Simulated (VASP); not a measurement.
# TiClO: energy above the lowest point against volume scale, fitted and tested on a withheld row

The database entry behind the starting cell differs from later determinations by our own check (old inner coordinates), so it need not match the best structure at ambient conditions.

System: TiClO, 2 Ti, 2 Cl and 2 O in the cell, space group Pmmn. From the study “TiClO: structure and properties in VASP”.

Method: rev-vdW-DF2, no spin polarisation; plane waves and PAW (Ti_sv, Cl, O) (VASP 6.6.1). Settings shared by all rows: PAW datasets (Ti_sv, Cl, O), PAW release PBE 64, 7×6×3 k-mesh, ENCUT 520 eV, ISMEAR 0, SIGMA 0.05 eV. The k-sampling is coarse for a metal, so the Fermi level, pressures and the shape of the cell carry errors. Magnetism was not tested. Modes at Γ alone can't show that the crystal is stable at other wave vectors. No search among competing phases was made, and a listed structure need not be the one stable at ambient conditions. All values are for a static lattice at zero temperature.

Computed values, one withheld:

```
volume scale  energy above the lowest point (meV/atom)
        0.94                                         ?
        0.96                                     11.31
        0.98                                      2.91
           1                                      0.00
        1.02                                      2.05
        1.04                                      8.54
        1.06                                     19.00
```

Fit the rows given and predict the energy above the lowest point at volume scale = 0.94.

**Law.** Energy against volume follows the Birch–Murnaghan form, which is a polynomial in the Eulerian strain: third order, a cubic in t = (V/1)^(−2/3) − 1. In symbols, E = c0 + c1 t + c2 t² + c3 t³, with energy above the lowest point in meV/atom.

**Fit.** Least squares on 6 rows gives c0 = 0.0058018, c1 = 25.2618, c2 = 13858.9 and c3 = 2898.36.

```
volume scale          t  computed     fit  computed − fit
        0.96   0.027588     11.31  11.312          -0.002
        0.98    0.01356      2.91   2.904           0.006
           1          0      0.00   0.006          -0.006
        1.02  -0.013115      2.05   2.052          -0.002
        1.04  -0.025808      8.54   8.535           0.005
        1.06  -0.038101     19.00  19.002          -0.002
```

The slope vanishes at t = -9.12e-4, so the minimum lies at V = 1 × (1 + t)^(−3/2) = 1.001.

Shape and fractional positions are held, so this modulus can lie above that of a cell free to relax.

**Prediction.** At volume scale = 0.94, t = 0.042113, so the law predicts 25.865 meV/atom. The computed value is 25.84 meV/atom, 0.025 below the prediction. The row lies beyond the fitted rows, so this is an extrapolation. The miss is 5.8 times the rms residual of the fit, 0.004.

Wall times in the study that this comes from, which may hold more runs than are used here (VASP, SCF, rev-vdW-DF2, TiClO, 6 atoms, k-mesh 7×6×3, cutoff 520 eV): 7 runs, 2 to 2.2 min each, on 4 MPI ranks of Intel Xeon Platinum 8488C (Sapphire Rapids), shared host.

[Lines on the potential files, build, host, timing and source positions are cut from VASP's logs without a mark.]

[Logs are printed without paths, hosts, clocks, repeated set-up lines and the standing remarks that a program may print on its own settings, such as how far it seeks lower states.]

[Hosts, paths, dates, database ids (printed as entryN), source tags and the programs' standing remarks are cut or masked in the printed files.]

[A measured line is paired with the nearest computed mode of its activity, which favours agreement.]

[In band tables of VASP the shares of atoms and orbitals are scaled to a sum of 1 inside the atoms' spheres.]
